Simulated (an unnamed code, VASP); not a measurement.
# Cross-check of Li2ZrN2 between VASP and the unnamed code

Aim: how closely do two programs agree when they are given the same cell, functional and k mesh?

Calculated with the unnamed code; plane waves, with VASP 6.6.1 beside it; single point at LDA.

### Step 1. The starting structure

The structure is trigonal, space group P-3m1 (No. 164). Conventional cell: a = 3.278 Å, b = 3.278 Å, c = 5.434 Å, α = 90.00°, β = 90.00°, γ = 120.00°. Zr has 6 N at 2.25 Å nearest. N has 4 Li at 2.08 to 2.14 Å and 3 Zr at 2.25 Å nearest. Li has 4 N at 2.08 to 2.14 Å and 3 Li at 2.28 Å nearest. Farther neighbours and most contacts between anions are not listed.

### Step 2. VASP: single point, LDA

A single point gives forces, pressure and levels at one fixed geometry, so differences don't come from the geometry; what else differs is listed under the comparison.

Lines of VASP's logs that name or quote its potential files are left out.

INCAR reads:

```
SYSTEM = Li2ZrN2
PREC = Accurate
ENCUT = 650
EDIFF = 1E-07
NELM = 100
ISMEAR = 0
SIGMA = 0.01
LREAL = .FALSE.
ALGO = Normal
GGA = CA
NBANDS = 20
LASPH = .TRUE.
LORBIT = 11
LWAVE = .FALSE.
LCHARG = .FALSE.
KPAR = 2
```

POSCAR reads:

```
Li2ZrN2
1.0
    3.2783064705      0.0000000000      0.0000000000
   -1.6391532353      2.8390966849      0.0000000000
    0.0000000000      0.0000000000      5.4338110900
Zr N Li
1 2 2
Direct
    0.0000000000      0.0000000000      0.0000000000
    0.3333333333      0.6666666667      0.2231047700
    0.6666666667      0.3333333333      0.7768952300
    0.3333333333      0.6666666667      0.6164267200
    0.6666666667      0.3333333333      0.3835732800
```

KPOINTS reads:

```
Automatic mesh
0
Gamma
7 7 4
0 0 0
```

PAW data sets: Zr_sv, N and Li_sv (PBE family, release 64).

The run is started by

```console
mpirun -np 2 vasp_std
```

Numbers of over 12 decimals in the logs are rounded to 6 here.

The log of the run:

```text
[banner, memory and clock lines left out]
running    2 mpi-ranks, on    1 nodes
 distrk:  each k-point on    1 cores,    2 groups
 distr:  one band on    1 cores,    1 groups

 POSCAR found type information on POSCAR ZrN Li
 POSCAR found :  3 types and       5 ions
|                                                                             |
|               ----> ADVICE to this user running VASP <----                  |
|                                                                             |
|     You enforced a specific xc type in the INCAR file but a different       |
|     [... a line on the potential file left out ...]
|     I HOPE YOU KNOW WHAT YOU ARE DOING!                                     |
|                                                                             |

 LDA part: xc-table for (Slater(with rela. corr.)+CA(PZ))
 , standard interpolation
 POSCAR, INCAR and KPOINTS ok, starting setup
 FFT: planning ... GRIDC
 FFT: planning ... GRID_SOFT
 FFT: planning ... GRID
 WAVECAR not read
 entering main loop
       N       E                     dE             d eps       ncg     rms          rms(c)
DAV:   1     0.242179843385E+03    0.24218E+03   -0.16984E+04  1120   0.177E+03
DAV:   2    -0.247299896787E+02   -0.26691E+03   -0.25667E+03  1380   0.437E+02
DAV:   3    -0.439975755694E+02   -0.19268E+02   -0.19160E+02  1824   0.101E+02
DAV:   4    -0.451620148185E+02   -0.11644E+01   -0.11588E+01  1660   0.213E+01
DAV:   5    -0.451870686175E+02   -0.25054E-01   -0.25050E-01  1644   0.283E+00    0.242E+01
DAV:   6    -0.384518744586E+02    0.67352E+01   -0.43106E+01  1424   0.357E+01    0.104E+01
DAV:   7    -0.382644126166E+02    0.18746E+00   -0.33422E+00  1484   0.106E+01    0.736E+00
DAV:   8    -0.382168207854E+02    0.47592E-01   -0.54591E-01  1328   0.555E+00    0.272E+00
DAV:   9    -0.381949727645E+02    0.21848E-01   -0.11104E-01  1248   0.252E+00    0.693E-01
DAV:  10    -0.381960177015E+02   -0.10449E-02   -0.14307E-02  1552   0.898E-01    0.387E-01
DAV:  11    -0.381955481839E+02    0.46952E-03   -0.40464E-03  1304   0.440E-01    0.891E-02
DAV:  12    -0.381955599898E+02   -0.11806E-04   -0.28246E-04  1612   0.133E-01    0.140E-02
DAV:  13    -0.381955583136E+02    0.16762E-05   -0.15225E-05  1604   0.293E-02    0.614E-03
DAV:  14    -0.381955578649E+02    0.44864E-06   -0.22004E-06  1452   0.103E-02    0.356E-03
DAV:  15    -0.381955578372E+02    0.27692E-07   -0.56576E-07  1356   0.540E-03
   1 F= -.38195558E+02 E0= -.38195558E+02  d E =-.537239E-26
```

From OUTCAR (step 2):

```text
ion  position               nearest neighbor table
   1  0.000  0.000  0.000-   2 2.25   3 2.25   3 2.25   2 2.25   3 2.25   2 2.25   4 2.82   5 2.82
                             5 2.82   4 2.82   4 2.82   5 2.82
   2  0.333  0.667  0.223-   5 2.08   5 2.08   5 2.08   4 2.14   1 2.25   1 2.25   1 2.25
   3  0.667  0.333  0.777-   4 2.08   4 2.08   4 2.08   5 2.14   1 2.25   1 2.25   1 2.25
   4  0.333  0.667  0.616-   3 2.08   3 2.08   3 2.08   2 2.14   5 2.28   5 2.28   5 2.28   1 2.82
                             1 2.82   1 2.82
   5  0.667  0.333  0.384-   2 2.08   2 2.08   2 2.08   3 2.14   4 2.28   4 2.28   4 2.28   1 2.82
                             1 2.82   1 2.82

  LATTYP: Found a hexagonal cell.
 ALAT       =     3.2783064705
 C/A-ratio  =     1.6575055258

 Subroutine GETGRP returns: Found 12 space group operations
 (whereof 12 operations were pure point group operations)

The static configuration has the point symmetry D_3d.

 Found     28 irreducible k-points:

   k-points           NKPTS =     28   k-points in BZ     NKDIM =     28   number of bands    NBANDS=     20

   dimension x,y,z NGX =    28 NGY =   28 NGZ =   48
   dimension x,y,z NGXF=    56 NGYF=   56 NGZF=   96

   ENCUT  =  650.0 eV  47.77 Ry    6.91 a.u.   6.81  6.81 11.30*2*pi/ulx,y,z

   NELECT =      28.0000    total number of electrons

 k-points in reciprocal lattice and weights: Automatic mesh
   0.00000000  0.00000000  0.00000000       0.005
   0.14285714  0.00000000  0.00000000       0.031
   0.28571429  0.00000000  0.00000000       0.031
   0.42857143  0.00000000  0.00000000       0.031
   0.14285714  0.14285714  0.00000000       0.031
   0.28571429  0.14285714  0.00000000       0.061
   0.42857143  0.14285714  0.00000000       0.031
   0.28571429  0.28571429  0.00000000       0.031
   0.00000000  0.00000000  0.25000000       0.010
[...]
0.42857143  0.14285714  0.50000000       0.031
   0.28571429  0.28571429  0.50000000       0.031

 average (electrostatic) potential at core
       1 -76.4616       2 -60.7630       3 -60.7630       4 -56.3913       5 -56.3913

 E-fermi :   5.9051

 k-point     1 :       0.0000    0.0000    0.0000
  band No.  band energies     occupation
    ...
     10       3.0497      2.00000
     11       3.0497      2.00000
     12       5.4429      2.00000
     13       5.8339      2.00000
     14       5.8339      2.00000
     15       8.7279      0.00000
     16       8.7279      0.00000
     17       9.3596      0.00000
     18      10.8233      0.00000
     19      12.5008      0.00000
    ...

 k-point     2 :       0.1429    0.0000    0.0000
  band No.  band energies     occupation
    ...
     10       2.8384      2.00000
     11       3.2155      2.00000
     12       4.6870      2.00000
     13       5.3628      2.00000
     14       5.5658      2.00000
     15       8.5945      0.00000
     16       9.3037      0.00000
     17       9.6351      0.00000
     18      11.3183      0.00000
     19      12.3694      0.00000
    ...

 k-point     3 :       0.2857    0.0000    0.0000
  band No.  band energies     occupation
    ...
     10       2.7496      2.00000
     11       3.0785      2.00000
     12       3.4421      2.00000
     13       4.8107      2.00000
     14       5.2522      2.00000
     15       8.0998      0.00000
     16      10.1692      0.00000
     17      10.2831      0.00000
     18      11.9159      0.00000
     19      12.9937      0.00000
    ...

  Total       -2.2734851     -2.2734851     -2.0096065      0.0000000      0.0000000      0.0000000
  in kB      -72.0225379    -72.0225379    -63.6630367      0.0000000      0.0000000      0.0000000
  external PRESSURE =     -69.2360375 kB  Pullay stress =       0.0000000 kB

  energy-cutoff  :      650.00
  volume of cell :       50.57
      direct lattice vectors                 reciprocal lattice vectors
     3.278306471  0.000000000  0.000000000     0.305035545  0.176112354  0.000000000
    -1.639153235  2.839096685  0.000000000     0.000000000  0.352224708  0.000000000
     0.000000000  0.000000000  5.433811090     0.000000000  0.000000000  0.184032898

 POSITION                                       TOTAL-FORCE (eV/Angst)
 -----------------------------------------------------------------------------------
      0.00000      0.00000      0.00000         0.000000      0.000000      0.000000
     -0.00000      1.89273      1.21231         0.000000      0.000000     -0.196347
      1.63915      0.94637      4.22150         0.000000      0.000000      0.196347
     -0.00000      1.89273      3.34955        -0.000000      0.000000      0.065552
      1.63915      0.94637      2.08426         0.000000     -0.000000     -0.065552
 -----------------------------------------------------------------------------------
    total drift:                                0.000000     -0.000000      0.000000

  FREE ENERGIE OF THE ION-ELECTRON SYSTEM (eV)
  ---------------------------------------------------
  free  energy   TOTEN  =       -38.1955578372 eV

  energy  without entropy=      -38.1955578372  energy(sigma->0) =      -38.19555784

 total charge
# of ion       s       p       d       tot
------------------------------------------
    1        2.188   6.057   1.543   9.788
    2        1.218   2.432   0.000   3.650
    3        1.218   2.432   0.000   3.650
    4        2.038   0.123   0.000   2.162
    5        2.038   0.123   0.000   2.162
--------------------------------------------------
tot          8.701  11.169   1.543  21.412

[... 3 further parts left out ...]
```

The run ends at a pressure of -6.92 GPa, with forces up to 0.20 eV/Å.

### Step 3. The unnamed code: single point, LDA

The unnamed code runs on its default PAW (the set named soft_2) files.

The same cell, functional (in two slightly different forms), mesh and smearing now go to the unnamed code, which takes its cutoff from its data sets.

input.yaml reads:

```yaml
crystal:
  lattice:
    - [3.2783064705, 0.0, 0.0]
    - [-1.6391532353, 2.8390966849, 0.0]
    - [0.0, 0.0, 5.43381109]
  atoms:
    - { symbol: Zr, position: [0.0, 0.0, 0.0] }
    - { symbol: "N", position: [0.3333333333, 0.6666666667, 0.22310477] }
    - { symbol: "N", position: [0.6666666667, 0.3333333333, 0.77689523] }
    - { symbol: Li, position: [0.3333333333, 0.6666666667, 0.61642672] }
    - { symbol: Li, position: [0.6666666667, 0.3333333333, 0.38357328] }
hamiltonian:
  xc: lda
  pseudopotentials: { kind: paw }
kpoints:
  mp_grid: { grid: [7, 7, 4] }
scf:
  occupations: { method: gaussian, width: 0.01 }
  n_extra_bands: 5
output:
  forces: true
  stress: true
  eigenvalues: true
  write_density: true
  write_potential: true
  elf: true
  volumetric_format: npy
```

The run is started by

```console
dft run input.yaml --threads 2 --pin off --max-ram 4608MiB --backend cpu --events-out ev --progress --plain --runs-dir out
```

The log of the run:

```text
scf.n_extra_bands = 5 over 14 filled bands (N_el = 28.0): the run solves 19 bands
Engine: dft, aarch64-unknown-linux-gnu
Pseudopotentials: kind: paw
Pseudopotential: Zr, paw, valence charge 12, recommended cutoff 420 eV (normal), Zr.paw
Pseudopotential: N, paw, valence charge 5, recommended cutoff 420 eV (normal), N.paw
Pseudopotential: Li, paw, valence charge 3, recommended cutoff 420 eV (normal), Li.paw
Functional definition: SPW92
  exchange = slater_x
  correlation = pw_c
Crystal: 5 atoms, lattice volume = 50.575 Å³
Basis set: ecut = 420 eV, 1003 PW (Γ)
Bands: 19, of which v1, the nominal top of the filled ones, is band 14 counted from 1 (13 counted from 0)
Symmetry: 12 space group operations
Space group: P-3m1 (ITA 164), of the structure as read, at distance tolerance 3.7e-5 Å
k-points: 28 of 196
Non-local potential: Zr, projectors of the file, l = 0: 3, l = 1: 2, l = 2: 2, l = 3: 2
Non-local potential: N, projectors of the file, l = 0: 2, l = 1: 2, l = 2: 1
Non-local potential: Li, projectors of the file, l = 0: 3, l = 1: 2, l = 2: 1
PAW form: soft (Blöchl's): semilocal exchange-correlation on the pseudo side does not see the compensation charge
PAW frozen core: Zr, regenerated for the run's functional, and the local potential with it (the file was generated under x = pbe(κ = 0.804, μ = 0.219515), c = pbe(β = 0.066725))
PAW frozen core: N, regenerated for the run's functional, and the local potential with it (the file was generated under x = pbe(κ = 0.804, μ = 0.219515), c = pbe(β = 0.066725))
PAW one-centre angular grid: Zr, 590 points (default); XC on 64 Gauss nodes
PAW one-centre angular grid: N, 110 points (default); XC on 64 Gauss nodes
PAW one-centre angular grid: Li, 110 points (default); XC on 64 Gauss nodes
Initial density: superposition of atomic densities (neutral atoms: chi_scale 0, normalization atom), corrected by the library's trained network
Initial wavefunctions: pseudopotential atomic-orbital guess
Functional: x = slater, c = lda
SCF iter   1: F=—  HF=-5235.013700 eV  |F-HF|=—  |Δ(HF+E_count)|=         —  Δρ=1.20e-2  dr2=8.11e-2  ethr=1.77e-3  ⟨swp⟩=6.1  Hψ=2553  notcnv=0
preconditioner: auto → none  [insulator: Δε(μ)=1.573 eV  Ē_g=9.545 eV  σ=0.010 eV  W_gap=1.00  n_scr=10 (ndim 8)  ℏωp=20.9 eV  f_vac=0.000  D(μ)=0.00/eV (n_scr^D=0)  ε∞_Penn≈5.8]
SCF iter   2: F=—  HF=-5234.989646 eV  |F-HF|=—  |Δ(HF+E_count)|=   2.41e-2  Δρ=3.56e-3  dr2=5.58e-3  ethr=2.90e-4  ⟨swp⟩=2.1  Hψ=882  notcnv=0  defer=28
SCF iter   3: F=—  HF=-5234.986941 eV  |F-HF|=—  |Δ(HF+E_count)|=   2.71e-3  Δρ=9.09e-4  dr2=4.48e-4  ethr=1.99e-5  ⟨swp⟩=2.0  Hψ=980  notcnv=0  defer=28
SCF iter   4: F=—  HF=-5234.986820 eV  |F-HF|=—  |Δ(HF+E_count)|=   1.21e-4  Δρ=2.63e-4  dr2=5.03e-5  ethr=1.60e-6  ⟨swp⟩=2.0  Hψ=771  notcnv=0  defer=28
SCF iter   5: F=—  HF=-5234.986811 eV  |F-HF|=—  |Δ(HF+E_count)|=   9.01e-6  Δρ=8.20e-5  dr2=1.65e-6  ethr=1.80e-7  ⟨swp⟩=2.0  Hψ=663  notcnv=0  defer=28
SCF iter   6: F=-5234.986811 eV  HF=-5234.986811 eV  |F-HF|=3.38e-9  |Δ(HF+E_count)|=   7.53e-8  Δρ=7.23e-6  dr2=1.64e-8  ethr=3.57e-10  ⟨swp⟩=9.9  Hψ=3631  notcnv=0
SCF 1 converged in 6 iterations: F = -5234.986811 eV  dr2 = 1.64e-8
  greatest PAW one-centre occupation: 1.000 electrons in one spin orbital (limit 2), on the Li atom at site 4 (counted from 0), in its partial waves of l = 0
SCF converged after 6 iterations
Free energy (F): -5234.986811 eV
Harris-Foulkes:  -5234.986811 eV  (|F-HF|=3.38e-9)
Internal energy: -5234.986811 eV  (E = F + TS)
E sigma→0 (E₀):  -5234.986811 eV
Fermi energy:    10.146589 eV
--- Per-component energies (eV) ---
  E_band       = -240.547995
  E_kinetic    = 641.477316
  E_local      = -1323.675029  (includes V_loc(G=0)·N_el)
  E_nonlocal   = 108.427794
  E_hartree    = 426.202228
  E_xc         = -303.939174
  E_vxc        = -374.569094  (∫ρ·V_xc dr)
  E_paw        = -3120.778599  (= ΣΔE_a)
  E_vpaw       = -144.611194  (= ΣTr[D̂ρ^β])
  E_aug_tail   = 0.000229  (compensation charges beyond the density's cutoff)
  E_ewald      = -1663.232065
  E_core_change = 0.530489  (= ΣΔE_core)
  E_smearing   = -0.000000  (= −TS)
  E_closure    = 0.000000  (closes the sum)
  Σ components = -5234.986811   (vs F -5234.986811, Δ=0.00e0)
--- Forces (eV/Å), atoms counted from 1 ---
  atom   1  Zr     0.00000000     0.00000000     0.00000000
  atom   2  N     -0.00000000    -0.00000000    -0.22644898
  atom   3  N      0.00000000     0.00000000     0.22644898
  atom   4  Li     0.00000000    -0.00000000     0.07689248
  atom   5  Li     0.00000000     0.00000000    -0.07689248
  max |Σ_I F_I| component: 1.39e-17 eV/Å
--- Stress (GPa, compression-positive) ---
       -7.570611       0.000000       0.000000
       -0.000000      -7.570611       0.000000
        0.000000       0.000000      -6.666025
  P = ⅓ Tr σ = -7.2691 GPa (-72.691 kbar)
--- Band table (eV; the first three rows and the last of 28) ---
  k-point 0: bands = [... 10 lower, 6.5096, 8.9004, 9.2891, 9.2891, 12.1904, 12.1904, 12.8197, 14.2570, ... 1 higher]
  k-point 1: bands = [... 10 lower, 6.5472, 8.1769, 9.1817, 9.1817, 12.1518, 12.1518, 13.1181, 14.8006, ... 1 higher]
  k-point 2: bands = [... 10 lower, 6.5868, 7.2934, 9.0759, 9.0759, 12.1133, 12.1133, 13.3836, 15.7390, ... 1 higher]
  k-point 27: bands = [... 10 lower, 6.7906, 6.8588, 7.4369, 7.6113, 12.6177, 12.9084, 14.0127, 15.0281, ... 1 higher]
```

Wall time 3.3 s (2 threads of Arm Neoverse N1, shared host); peak memory 0.32 GiB; 3.8 s of CPU time.

The run ends at a pressure of -7.27 GPa, with forces up to 0.23 eV/Å.

### Step 4. Differences

Known differences besides the potentials themselves: the two LDA forms differ slightly; the cutoff is 420 eV in the unnamed code and 650 eV in VASP; the unnamed code makes its cores anew for this functional, VASP keeps those of its PBE data sets; VASP's log shows a relativistic correction to its local exchange, the unnamed code's none. Total energies have different zeros and are not compared.

Compared:

```csv
quantity,unnamed code,VASP,difference
pressure (GPa),-7.27,-6.92,-0.35
pressure without the unnamed code's Pulay correction (GPa),-7.73,-6.92,-0.81
gap on the k mesh (eV),1.715,1.709,+0.006
```

Forces (eV/Å; atoms numbered as in POSCAR):

```
atom       unnamed x, y, z          VASP x, y, z
 Zr1   0.000, 0.000, 0.000   0.000, 0.000, 0.000
  N2  0.000, 0.000, -0.226  0.000, 0.000, -0.196
  N3   0.000, 0.000, 0.226   0.000, 0.000, 0.196
 Li4   0.000, 0.000, 0.077   0.000, 0.000, 0.066
 Li5  0.000, 0.000, -0.077  0.000, 0.000, -0.066
```

The forces differ by 12 meV/Å r.m.s., which is 15.5 % of the r.m.s. force of 0.08 eV/Å (both taken over all components). A gap on the mesh is an upper bound, since the band edges may lie between its points. The unnamed code's pressure holds a Pulay correction of 0.46 GPa; VASP's holds none.

### Step 5. Other set-ups

Further runs change the set-up of one program: the unnamed code's method, potentials or start, or VASP's data sets, cutoff or form of LDA. The table gives the unnamed code less VASP for each quantity, since a change that brings one quantity closer may part another.

| run | r.m.s. force difference (meV/Å) | pressure (GPa) | gap on the k mesh (eV) |
| --- | --- | --- | --- |
| as above | 12 | -0.35 | 0.0059 |
| unnamed code's all-electron LAPW method | 12 | -0.27 | 0.0048 |

The further unnamed-code run took 17 s on 2 threads of Arm Neoverse N1, shared host.

### Step 6. Summary of results

```yaml
r_m_s_force_difference_single_point_lda: 12 meV/Å
```

In words: The r.m.s. force difference is 12 meV/Å (single point, LDA), at about the 12 meV/Å picked in this series as the mark of a large difference. For single point, LDA, no further run moves any of the tabulated differences by more than a quarter of its size. Such differences can come from data sets, numerical settings and the points named under the comparisons, not from the functional's error against experiment.

[Lines on the potential files, build, host, timing and source positions are cut from VASP's logs without a mark.]

[Logs are printed without paths, hosts, clocks, repeated set-up lines and the standing remarks that a program may print on its own settings, such as how far it seeks lower states.]

[Hosts, paths, dates, database ids (printed as entryN), source tags and the programs' standing remarks are cut or masked in the printed files.]
